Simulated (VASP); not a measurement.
A run of VASP 6.6.1 is set up as follows.

The input INCAR:

```
  PREC = Accurate
  ENCUT = 520
  EDIFF = 1E-7
  ISMEAR = 0
  SIGMA = 0.01
  LREAL = Auto
  LASPH = T
  NELM = 60
  ALGO = Normal
  ISIF = 2
  LWAVE = F
  LCHARG = F
  GGA = PE
  IBRION = 2
  NSW = 100
  EDIFFG = -0.03
  NELECT = 128.0
```

The input KPOINTS:

```
Automatic mesh
0
Gamma
  1 1 1
  0.25 0.25 0.25
```

File POSCAR:

```
Al16N15O
1.0
    6.2595139100      0.0000000600      0.0000000000
   -3.1297570100      5.4208980300      0.0000000000
    0.0000000000      0.0000000000     10.0348065900
Al N O
16 15 1
Direct
    0.3333333300      0.1666666700      0.2496176900
    0.1666666700      0.3333333300      0.4996176900
    0.3333333300      0.1666666700      0.7496176900
    0.1666666700      0.3333333300      0.9996176900
    0.3333333300      0.6666666700      0.2496176900
    0.1666666700      0.8333333300      0.4996176900
    0.3333333300      0.6666666700      0.7496176900
    0.1666666700      0.8333333300      0.9996176900
    0.8333333300      0.1666666700      0.2496176900
    0.6666666700      0.3333333300      0.4996176900
    0.8333333300      0.1666666700      0.7496176900
    0.6666666700      0.3333333300      0.9996176900
    0.8333333300      0.6666666700      0.2496176900
    0.6666666700      0.8333333300      0.4996176900
    0.8333333300      0.6666666700      0.7496176900
    0.6666666700      0.8333333300      0.9996176900
    0.3333333300      0.1666666700      0.4403823100
    0.1666666700      0.3333333300      0.1903823100
    0.3333333300      0.1666666700      0.9403823100
    0.1666666700      0.3333333300      0.6903823100
    0.3333333300      0.6666666700      0.4403823100
    0.1666666700      0.8333333300      0.1903823100
    0.3333333300      0.6666666700      0.9403823100
    0.1666666700      0.8333333300      0.6903823100
    0.8333333300      0.1666666700      0.4403823100
    0.6666666700      0.3333333300      0.1903823100
    0.8333333300      0.1666666700      0.9403823100
    0.6666666700      0.3333333300      0.6903823100
    0.6666666700      0.8333333300      0.1903823100
    0.8333333300      0.6666666700      0.9403823100
    0.6666666700      0.8333333300      0.6903823100
    0.8333333300      0.6666666700      0.4403823100
```

Potentials or basis: VASP PAW PBE potentials, release 64 (Al, N, O).

The run is started by

```console
$ cat potpaw_PBE.64/Al/POTCAR potpaw_PBE.64/N/POTCAR potpaw_PBE.64/O/POTCAR > POTCAR
$ mpirun -np 1 vasp_std > vasp.out
```

Problem. Predict the energy gained by relaxing.

Solution. 11.3 meV/atom.

The path:
| step | energy change (eV) | largest force (eV/Å) | pressure (GPa) |
| --- | --- | --- | --- |
| 1 | 0.0000 | 2.0755 | -5.95 |
| 2 | -0.1553 | 1.2598 | -5.40 |
| 3 | -0.3367 | 0.3225 | -5.78 |
| 4 | -0.3531 | 0.1770 | -5.74 |
| 5 | -0.3555 | 0.1359 | -5.76 |
| 6 | -0.3593 | 0.0777 | -5.76 |
| 7 | -0.3597 | 0.0918 | -5.76 |
| 8 | -0.3607 | 0.0313 | -5.77 |
| 9 | -0.3608 | 0.0373 | -5.77 |
| 10 | -0.3610 | 0.0180 | -5.77 |

Caveat: the k points lie up to 1.16 Å⁻¹ apart; the cell carries a net charge on a neutralising background, which shifts energy and pressure; the cell is charged against a uniform background, so pressure and absolute levels hang on convention.

Timing: the PBE relaxation behind this (32 atoms in its input) took 7 min on one MPI rank of Intel Xeon Platinum 8488C (Sapphire Rapids). The host was shared with other jobs.
